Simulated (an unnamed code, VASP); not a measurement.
## ZnSe (Stilleite) in two plane-wave programs

One calculation is typed for both programs; each brings its own data sets. How far apart do they land? The cell is taken from a series of runs on this material, whose earlier steps may have relaxed, scaled, displaced or heated it; both programs get it as it stands.

Method: plane waves, with VASP 6.6.1 beside it; PBE, in the unnamed code.

## Step 1: Starting point

It takes space group I-4m2 (No. 119, tetragonal). The conventional cell has a = 3.932 Å, b = 3.932 Å, c = 5.925 Å, α = 90.00°, β = 90.00°, γ = 90.00°. Nearest to Zn lie 4 Se at 2.46 Å. Nearest to Se lie 4 Zn at 2.46 Å. Farther neighbours and most contacts between anions are not listed.

Coordinates:

```cif
data_structure
_symmetry_space_group_name_H-M 'I-4m2'
_symmetry_Int_Tables_number 119
_cell_length_a 3.9320
_cell_length_b 3.9320
_cell_length_c 5.9245
_cell_angle_alpha 90.000
_cell_angle_beta 90.000
_cell_angle_gamma 90.000
_cell_volume 91.60
loop_
_atom_site_label
_atom_site_type_symbol
_atom_site_symmetry_multiplicity
_atom_site_Wyckoff_symbol
_atom_site_fract_x
_atom_site_fract_y
_atom_site_fract_z
_atom_site_occupancy
Zn1 Zn 2 a 0.00000 0.00000 0.00000 1
Se1 Se 2 c 0.00000 0.50000 0.25000 1
```

## Step 2: VASP: zone-centre phonons, PBE

Second derivatives magnify differences that forces hide, and they need a tight electronic threshold.

Lines of VASP's logs that name or quote its potential files are left out.

File INCAR:

```
SYSTEM = ZnSe
PREC = Accurate
ENCUT = 500
EDIFF = 1E-08
NELM = 120
ISMEAR = 0
SIGMA = 0.01
LREAL = .FALSE.
ALGO = Normal
GGA = PE
NBANDS = 15
LORBIT = 11
LWAVE = .FALSE.
LCHARG = .FALSE.
ISIF = 2
IBRION = 8
LEPSILON = .TRUE.
LASPH = .TRUE.
GGA_COMPAT = .FALSE.
EFERMI = MIDGAP
KPAR = 2
```

File POSCAR:

```
ZnSe
1.0
    0.0000000000      2.7803250826      2.9622657746
    2.7803250826      0.0000000000      2.9622657746
    2.7803250826      2.7803250826      0.0000000000
Zn Se
1 1
Direct
    0.0000000000      0.0000000000      0.0000000000
    0.7500000000      0.7500000000      0.7500000000
```

File KPOINTS:

```
Automatic mesh
0
Gamma
12 12 12
0 0 0
```

Potentials, in the order of the species: Zn and Se (PBE family, release 64).

Launch:

```sh
$ mpirun -np 2 vasp_std
```

Numbers of over 12 decimals in the logs are rounded to 6 here.

Log:

```text
[banner, memory and clock lines left out]
running    2 mpi-ranks, on    1 nodes
 distrk:  each k-point on    1 cores,    2 groups
 distr:  one band on    1 cores,    1 groups

 POSCAR found type information on POSCAR ZnSe
 POSCAR found :  2 types and       2 ions
 LDA part: xc-table for (Slater+PW92), standard interpolation
 POSCAR, INCAR and KPOINTS ok, starting setup
 FFT: planning ... GRIDC
 FFT: planning ... GRID_SOFT
 FFT: planning ... GRID
 WAVECAR not read
 entering main loop
       N       E                     dE             d eps       ncg     rms          rms(c)
DAV:   1     0.857830803256E+02    0.85783E+02   -0.86880E+03  4898   0.133E+03
DAV:   2    -0.784390795741E+00   -0.86567E+02   -0.81559E+02  5443   0.255E+02
DAV:   3    -0.625552681205E+01   -0.54711E+01   -0.54488E+01  6108   0.634E+01
DAV:   4    -0.630128865140E+01   -0.45762E-01   -0.45757E-01  5695   0.626E+00
DAV:   5    -0.630151636784E+01   -0.22772E-03   -0.22772E-03  6374   0.405E-01    0.468E+00
DAV:   6    -0.602913270880E+01    0.27238E+00   -0.57338E-01  7226   0.253E+01    0.358E+00
DAV:   7    -0.601038343832E+01    0.18749E-01   -0.16312E-01  5541   0.375E+00    0.152E+00
DAV:   8    -0.601021268176E+01    0.17076E-03   -0.45624E-03  6577   0.678E-01    0.453E-01
DAV:   9    -0.601045149382E+01   -0.23881E-03   -0.11158E-03  5800   0.265E-01    0.680E-02
DAV:  10    -0.601055024113E+01   -0.98747E-04   -0.16584E-04  6137   0.104E-01    0.195E-02
DAV:  11    -0.601055146250E+01   -0.12214E-05   -0.30860E-05  5590   0.446E-02    0.518E-03
DAV:  12    -0.601055260911E+01   -0.11466E-05   -0.38684E-06  6220   0.126E-02    0.337E-03
DAV:  13    -0.601055266658E+01   -0.57470E-07   -0.55073E-07  5702   0.611E-03    0.798E-04
DAV:  14    -0.601055269730E+01   -0.30717E-07   -0.53000E-08  6348   0.344E-03    0.586E-04
DAV:  15    -0.601055269324E+01    0.40570E-08   -0.84530E-09  4398   0.171E-03
   1 F= -.60105527E+01 E0= -.60105527E+01  d E =0.000000E+00
 Linear response reoptimize wavefunctions to high precision
DAV:   1    -0.601055270187E+01   -0.86306E-08   -0.94712E-10  4664   0.338E-04
DAV:   2    -0.601055270190E+01   -0.33197E-10   -0.16894E-10  2837   0.125E-04
 Linear response G [H, r] |phi>, progress :
  Direction:   1
       N       E                     dE             d eps       ncg     rms
RMM:   1    -0.512332360088E+02   -0.51233E+02    0.17501E+02  8009   0.675E+01
RMM:   2    -0.531217079474E+02   -0.18885E+01   -0.89386E+00  8399   0.219E+01
RMM:   3    -0.532557637311E+02   -0.13406E+00   -0.27913E-01  8774   0.432E+00
RMM:   4    -0.532667724207E+02   -0.11009E-01   -0.20528E-02  9319   0.834E-01
RMM:   5    -0.532668376514E+02   -0.65231E-04   -0.16040E-03  9352   0.206E-01
RMM:   6    -0.532668526017E+02   -0.14950E-04   -0.15211E-04  9516   0.548E-02
RMM:   7    -0.532668548424E+02   -0.22407E-05   -0.27441E-05  9436   0.167E-02
RMM:   8    -0.532668555019E+02   -0.65949E-06   -0.12336E-05  8014   0.548E-03
RMM:   9    -0.532668551462E+02    0.35571E-06   -0.70235E-06  7208   0.201E-03
RMM:  10    -0.532668548402E+02    0.30593E-06    0.10434E-05  6614   0.885E-04
RMM:  11    -0.532668549384E+02   -0.98151E-07    0.71060E-06  5837   0.485E-04
RMM:  12    -0.532668546455E+02    0.29289E-06    0.17790E-05  5225   0.366E-04
RMM:  13    -0.532668547907E+02   -0.14523E-06    0.51942E-06  4699   0.314E-04
RMM:  14    -0.532668548366E+02   -0.45885E-07    0.12482E-05  4253   0.302E-04
RMM:  15    -0.532668547322E+02    0.10438E-06    0.47008E-06  3889   0.296E-04
RMM:  16    -0.532668547788E+02   -0.46519E-07    0.12675E-05  3547   0.295E-04
 Linear response G [H, r] |phi>, progress :
  Direction:   2
       N       E                     dE             d eps       ncg     rms
RMM:   1    -0.475802815201E+02   -0.47580E+02    0.19831E+02  7931   0.681E+01
RMM:   2    -0.506843643228E+02   -0.31041E+01   -0.82433E+00  8351   0.212E+01
RMM:   3    -0.508057775683E+02   -0.12141E+00   -0.25988E-01  8706   0.407E+00
RMM:   4    -0.508128363211E+02   -0.70588E-02   -0.18699E-02  9351   0.802E-01
RMM:   5    -0.508129368226E+02   -0.10050E-03   -0.12264E-03  9289   0.195E-01
RMM:   6    -0.508129644387E+02   -0.27616E-04   -0.10690E-04  9529   0.515E-02
RMM:   7    -0.508129686803E+02   -0.42416E-05   -0.11669E-05  9392   0.158E-02
RMM:   8    -0.508129697396E+02   -0.10592E-05   -0.30914E-06  7995   0.515E-03
RMM:   9    -0.508129698269E+02   -0.87382E-07    0.11984E-05  7138   0.189E-03
RMM:  10    -0.508129697586E+02    0.68329E-07   -0.20565E-05  6505   0.827E-04
RMM:  11    -0.508129697381E+02    0.20497E-07    0.26501E-05  5708   0.472E-04
RMM:  12    -0.508129697180E+02    0.20126E-07   -0.31156E-05  5245   0.352E-04
RMM:  13    -0.508129697172E+02    0.75466E-09    0.19633E-05  4700   0.311E-04
RMM:  14    -0.508129696981E+02    0.19174E-07   -0.33465E-05  4261   0.299E-04
RMM:  15    -0.508129697435E+02   -0.45405E-07    0.15703E-05  3838   0.292E-04
[...]
RMM:   8    -0.878125362352E+00    0.27228E-08   -0.12058E-08  5489   0.268E-04
 change of polarisation eV/A/(eV/A) component  3 :     0.611    -0.421     1.756
 dielectric tensor                  component  3 :     2.415    -1.662     7.939
 Linear response to external field, progress :
  Direction:   1
       N       E                     dE             d eps       ncg     rms          rms(c)
[...]
RMM:   3    -0.844394901005E+00    0.33413E-01   -0.28234E-02 14246   0.901E-01    0.775E-01
RMM:   4    -0.874754639587E+00   -0.30360E-01   -0.32583E-02 14722   0.952E-01    0.168E-01
RMM:   5    -0.892761280749E+00   -0.18007E-01   -0.14484E-03 14324   0.231E-01    0.326E-02
RMM:   6    -0.893502066492E+00   -0.74079E-03   -0.71721E-05 14296   0.500E-02    0.199E-02
RMM:   7    -0.894637292655E+00   -0.11352E-02   -0.17799E-05 14350   0.257E-02    0.167E-03
RMM:   8    -0.894702644929E+00   -0.65352E-04   -0.31903E-07 14915   0.357E-03    0.111E-03
RMM:   9    -0.894687638554E+00    0.15006E-04   -0.21146E-07 15031   0.180E-03    0.186E-04
RMM:  10    -0.894694441193E+00   -0.68026E-05   -0.47322E-08 14185   0.309E-04    0.100E-04
RMM:  11    -0.894694486562E+00   -0.45369E-07    0.84102E-10 12775   0.240E-04    0.196E-05
RMM:  12    -0.894693460925E+00    0.10256E-05    0.29441E-09  9321   0.504E-05    0.710E-06
 change of polarisation eV/A/(eV/A) component  3 :     0.525     0.048     1.647
 dielectric tensor                  component  3 :     2.075     0.188     7.507
 Linear response DOF=           4
 Linear response progress:
  Degree of freedom:   1/  4
       N       E                     dE             d eps       ncg     rms          rms(c)
RMM:   1    -0.211546698863E+00   -0.21155E+00   -0.13977E-02 19986   0.197E+00
RMM:   2    -0.209989089428E+00    0.15576E-02   -0.22130E-03 22667   0.347E-01    0.805E-02
RMM:   3    -0.209689574374E+00    0.29952E-03   -0.30811E-05 25768   0.437E-02    0.490E-02
RMM:   4    -0.209278791963E+00    0.41078E-03   -0.19602E-05 26214   0.313E-02    0.261E-03
RMM:   5    -0.209288265382E+00   -0.94734E-05   -0.49156E-07 27548   0.458E-03    0.802E-04
RMM:   6    -0.209283481366E+00    0.47840E-05   -0.63504E-08 27711   0.148E-03    0.445E-04
RMM:   7    -0.209282784370E+00    0.69700E-06   -0.15126E-08 26668   0.668E-04    0.409E-05
RMM:   8    -0.209282774324E+00    0.10046E-07   -0.12539E-10 28510   0.107E-04    0.249E-05
RMM:   9    -0.209282855577E+00   -0.81253E-07    0.39061E-10 27193   0.640E-05    0.496E-06
RMM:  10    -0.209282861818E+00   -0.62407E-08    0.47060E-11 26744   0.132E-05    0.321E-06
 first order change of Fermi-energy  -0.12998E-04
 force on displaced ion       1 direction 1 :  -5.442   0.000   0.000
 Born effective charge ion    1 direction 1 :   2.006   0.000   0.000
 Linear response progress:
  Degree of freedom:   2/  4
       N       E                     dE             d eps       ncg     rms          rms(c)
RMM:   1    -0.211930876541E+00   -0.21193E+00   -0.15979E-02 11762   0.195E+00
RMM:   2    -0.210325325044E+00    0.16056E-02   -0.23960E-03 13375   0.350E-01    0.848E-02
RMM:   3    -0.210033061923E+00    0.29226E-03   -0.30883E-05 15146   0.449E-02    0.512E-02
RMM:   4    -0.209635496699E+00    0.39757E-03   -0.17720E-05 15456   0.300E-02    0.245E-03
RMM:   5    -0.209644816610E+00   -0.93199E-05   -0.41084E-07 16110   0.416E-03    0.809E-04
RMM:   6    -0.209642936243E+00    0.18804E-05   -0.73227E-08 16184   0.149E-03    0.365E-04
RMM:   7    -0.209641398427E+00    0.15378E-05   -0.11450E-08 15553   0.576E-04    0.528E-05
RMM:   8    -0.209641299008E+00    0.99418E-07   -0.50414E-10 16657   0.122E-04    0.200E-05
RMM:   9    -0.209641410621E+00   -0.11161E-06   -0.10621E-10 16046   0.540E-05    0.418E-06
RMM:  10    -0.209641403917E+00    0.67032E-08    0.45849E-11 15620   0.122E-05    0.326E-06
 first order change of Fermi-energy   0.50187E+00
 force on displaced ion       1 direction 3 :  -0.000  -0.000  -5.766
 Born effective charge ion    1 direction 3 :   0.000   0.000   2.208
 Linear response progress:
  Degree of freedom:   3/  4
       N       E                     dE             d eps       ncg     rms          rms(c)
RMM:   1    -0.823618748888E-01   -0.82362E-01    0.10369E-01 34724   0.167E+00
RMM:   2    -0.817653817094E-01    0.59649E-03   -0.30231E-03 22341   0.468E-01    0.110E-01
RMM:   3    -0.820046588733E-01   -0.23928E-03   -0.13849E-04 25122   0.928E-02    0.619E-02
RMM:   4    -0.824284719084E-01   -0.42381E-03   -0.36588E-05 25185   0.439E-02    0.757E-03
RMM:   5    -0.824520634676E-01   -0.23592E-04   -0.10271E-06 25485   0.799E-03    0.421E-03
RMM:   6    -0.824425454726E-01    0.95180E-05   -0.11444E-07 25226   0.232E-03    0.132E-03
RMM:   7    -0.824409972872E-01    0.15482E-05   -0.38509E-08 24992   0.894E-04    0.192E-04
RMM:   8    -0.824430981326E-01   -0.21008E-05   -0.48901E-09 25455   0.222E-04    0.520E-05
RMM:   9    -0.824429788843E-01    0.11925E-06   -0.70285E-10 24844   0.120E-04    0.775E-06
RMM:  10    -0.824429376314E-01    0.41253E-07   -0.56698E-12 25499   0.184E-05    0.571E-06
RMM:  11    -0.824429571275E-01   -0.19496E-07   -0.65671E-11 23851   0.108E-05    0.192E-06
RMM:  12    -0.824429631396E-01   -0.60121E-08    0.10013E-10 17831   0.361E-06    0.217E-07
 first order change of Fermi-energy   0.51901E-04
 force on displaced ion       2 direction 1 :  -5.438  -0.000  -0.000
 Born effective charge ion    2 direction 1 :  -2.011   0.000   0.000
 Linear response progress:
  Degree of freedom:   4/  4
       N       E                     dE             d eps       ncg     rms          rms(c)
RMM:   1    -0.826189286197E-01   -0.82619E-01    0.11151E-01 19961   0.170E+00
RMM:   2    -0.821777906077E-01    0.44114E-03   -0.29667E-03 13309   0.459E-01    0.117E-01
RMM:   3    -0.824502000662E-01   -0.27241E-03   -0.14574E-04 14723   0.926E-02    0.649E-02
RMM:   4    -0.829043982113E-01   -0.45420E-03   -0.49368E-05 14864   0.482E-02    0.821E-03
RMM:   5    -0.829208235000E-01   -0.16425E-04   -0.19157E-06 14709   0.100E-02    0.435E-03
RMM:   6    -0.829122316116E-01    0.85919E-05   -0.14174E-07 14758   0.263E-03    0.198E-03
RMM:   7    -0.829097368324E-01    0.24948E-05   -0.56003E-08 14478   0.123E-03    0.298E-04
RMM:   8    -0.829123423688E-01   -0.26055E-05   -0.43788E-09 15254   0.293E-04    0.586E-05
RMM:   9    -0.829123207940E-01    0.21575E-07   -0.88327E-10 14335   0.142E-04    0.104E-05
RMM:  10    -0.829122362325E-01    0.84561E-07    0.63287E-11 15445   0.247E-05    0.692E-06
RMM:  11    -0.829122626253E-01   -0.26393E-07   -0.16674E-10 14598   0.116E-05    0.261E-06
RMM:  12    -0.829122708772E-01   -0.82519E-08   -0.30646E-11 11171   0.357E-06    0.321E-07
 first order change of Fermi-energy  -0.50124E+00
 force on displaced ion       2 direction 3 :   0.000   0.000  -5.700
 Born effective charge ion    2 direction 3 :   0.000   0.000  -2.211
 Born effective charges drift removed
 Linear response finished
```

Parts of OUTCAR (step 2):

```text
ion  position               nearest neighbor table
   1  0.000  0.000  0.000-   2 2.46   2 2.46   2 2.46   2 2.46
   2  0.750  0.750  0.750-   1 2.46   1 2.46   1 2.46   1 2.46

  LATTYP: Found a body centered tetragonal cell.
 ALAT       =     3.9319734396
 C/A-ratio  =     1.5067577745

 Subroutine GETGRP returns: Found  8 space group operations
 (whereof  8 operations were pure point group operations)

The static configuration has the point symmetry D_2d.

 Found    163 irreducible k-points:

   k-points           NKPTS =    163   k-points in BZ     NKDIM =    163   number of bands    NBANDS=     15

   dimension x,y,z NGX =    30 NGY =   30 NGZ =   30
   dimension x,y,z NGXF=    60 NGYF=   60 NGZF=   60

   ENCUT  =  500.0 eV  36.75 Ry    6.06 a.u.   7.41  7.41  7.17*2*pi/ulx,y,z

   NELECT =      18.0000    total number of electrons

 k-points in reciprocal lattice and weights: Automatic mesh
   0.00000000  0.00000000  0.00000000       0.001
   0.08333333 -0.00000000  0.00000000       0.005
   0.16666667 -0.00000000  0.00000000       0.005
   0.25000000 -0.00000000  0.00000000       0.005
   0.33333333 -0.00000000  0.00000000       0.005
   0.41666667 -0.00000000  0.00000000       0.005
   0.50000000 -0.00000000  0.00000000       0.002
   0.08333333  0.08333333  0.00000000       0.001
   0.16666667  0.08333333  0.00000000       0.005
[...]
-0.33333333  0.16666667  0.50000000       0.002
  -0.25000000  0.25000000  0.50000000       0.001

 average (electrostatic) potential at core
       1 -37.1352       2 -56.0071

  Total        0.7589057      0.7589057      0.0693180      0.0000000     -0.0000000      0.0000000
  in kB       26.5493085     26.5493085      2.4249982      0.0000000     -0.0000000      0.0000000
  external PRESSURE =      18.5078717 kB  Pullay stress =       0.0000000 kB

  energy-cutoff  :      500.00
  volume of cell :       45.80
      direct lattice vectors                 reciprocal lattice vectors
     0.000000000  2.780325083  2.962265775    -0.179835086  0.179835086  0.168789716
     2.780325083  0.000000000  2.962265775     0.179835086 -0.179835086  0.168789716
     2.780325083  2.780325083  0.000000000     0.179835086  0.179835086 -0.168789716

 POSITION                                       TOTAL-FORCE (eV/Angst)
 -----------------------------------------------------------------------------------
      0.00000      0.00000      0.00000         0.000000      0.000000      0.000000
      4.17049      4.17049      4.44340        -0.000000     -0.000000     -0.000000
 -----------------------------------------------------------------------------------
    total drift:                                0.000000      0.000000      0.000000

 MACROSCOPIC STATIC DIELECTRIC TENSOR (including local field effects in DFT)
 ------------------------------------------------------
           7.348034     0.000000     0.000000
           0.000000     7.348034     0.000000
          -0.000000    -0.000000     7.507327
 ------------------------------------------------------

 PIEZOELECTRIC TENSOR (including local field effects)  for field in x, y, z        (C/m^2)
          XX          YY          ZZ          XY          YZ          ZX
  --------------------------------------------------------------------------------
  x     0.00000     0.00000    -0.00000     0.00000     0.73171     0.00000
  y     0.00000     0.00000    -0.00000     0.00000     0.00000     0.73171
  z     0.00000     0.00000     0.00000     0.65265     0.00000     0.00000

 BORN EFFECTIVE CHARGES (including local field effects) (in |e|, cummulative output)
 ---------------------------------------------------------------------------------
 ion    1
    1     2.00906     0.00000     0.00000
    2    -0.00000     2.00906     0.00000
    3     0.00000     0.00000     2.20941
 ion    2
    1    -2.00906     0.00000     0.00000
    2     0.00000    -2.00906     0.00000
    3     0.00000     0.00000    -2.20941

 Eigenvectors and eigenvalues of the dynamical matrix
 ----------------------------------------------------

   1 f  =    6.260626 THz    39.336676 2PiTHz  208.832016 cm-1    25.891858 meV
             X         Y         Z           dx          dy          dz
      0.000000  0.000000  0.000000     0.000000    0.000000    0.741533
      4.170488  4.170488  4.443399     0.000000    0.000000   -0.670917

   2 f  =    6.096998 THz    38.308569 2PiTHz  203.373965 cm-1    25.215147 meV
             X         Y         Z           dx          dy          dz
      0.000000  0.000000  0.000000    -0.739728    0.000000    0.000000
      4.170488  4.170488  4.443399     0.672906   -0.000000    0.000000

   3 f  =    6.096998 THz    38.308569 2PiTHz  203.373965 cm-1    25.215147 meV
             X         Y         Z           dx          dy          dz
      0.000000  0.000000  0.000000     0.000000    0.739728    0.000000
      4.170488  4.170488  4.443399     0.000000   -0.672906    0.000000

   4 f/i=    0.001189 THz     0.007468 2PiTHz    0.039646 cm-1     0.004916 meV
             X         Y         Z           dx          dy          dz
      0.000000  0.000000  0.000000     0.670754    0.053775    0.000000
      4.170488  4.170488  4.443399     0.737362    0.059115    0.000000

   5 f/i=    0.001189 THz     0.007468 2PiTHz    0.039646 cm-1     0.004916 meV
             X         Y         Z           dx          dy          dz
      0.000000  0.000000  0.000000     0.053775   -0.670754    0.000000
      4.170488  4.170488  4.443399     0.059115   -0.737362    0.000000

   6 f/i=    0.018033 THz     0.113307 2PiTHz    0.601530 cm-1     0.074580 meV
             X         Y         Z           dx          dy          dz
      0.000000  0.000000  0.000000     0.000000    0.000000   -0.670917
      4.170488  4.170488  4.443399     0.000000    0.000000   -0.741533

 MACROSCOPIC STATIC DIELECTRIC TENSOR IONIC CONTRIBUTION
 ------------------------------------------------------
           2.931508     0.000000     0.000000
           0.000000     2.931508    -0.000000
           0.000000    -0.000000     3.364124
 ------------------------------------------------------

 ELASTIC MODULI CONTR FROM IONIC RELAXATION (kBar)
 Direction    XX          YY          ZZ          XY          YZ          ZX
 --------------------------------------------------------------------------------
 XX           0.0000      0.0000      0.0000      0.0000      0.0000      0.0000
 YY           0.0000      0.0000      0.0000      0.0000      0.0000      0.0000
 ZZ           0.0000      0.0000      0.0000      0.0000      0.0000      0.0000
 XY           0.0000      0.0000      0.0000   -191.6924     -0.0000      0.0000
 YZ           0.0000      0.0000      0.0000     -0.0000   -182.5409     -0.0000
 ZX           0.0000      0.0000      0.0000      0.0000     -0.0000   -170.0888
 --------------------------------------------------------------------------------

 PIEZOELECTRIC TENSOR IONIC CONTR  for field in x, y, z        (C/m^2)
          XX          YY          ZZ          XY          YZ          ZX
  --------------------------------------------------------------------------------
  x     0.00000     0.00000     0.00000    -0.00000    -0.68833    -0.00000
  y     0.00000     0.00000     0.00000     0.00000    -0.00000    -0.66444
  z     0.00000     0.00000     0.00000    -0.75563    -0.00000     0.00000
```

The dielectric response converges more slowly with the mesh than energies do, so tensor and charges may still move on a finer one.

[end of part 1 of 2]

[Lines on the potential files, build, host, timing and source positions are cut from VASP's logs without a mark.]

[Logs are printed without paths, hosts, clocks, repeated set-up lines and the standing remarks that a program may print on its own settings, such as how far it seeks lower states.]

[Hosts, paths, dates, database ids (printed as entryN), source tags and the programs' standing remarks are cut or masked in the printed files.]

[VASP runs that did not converge can be left out without a line of their own.]
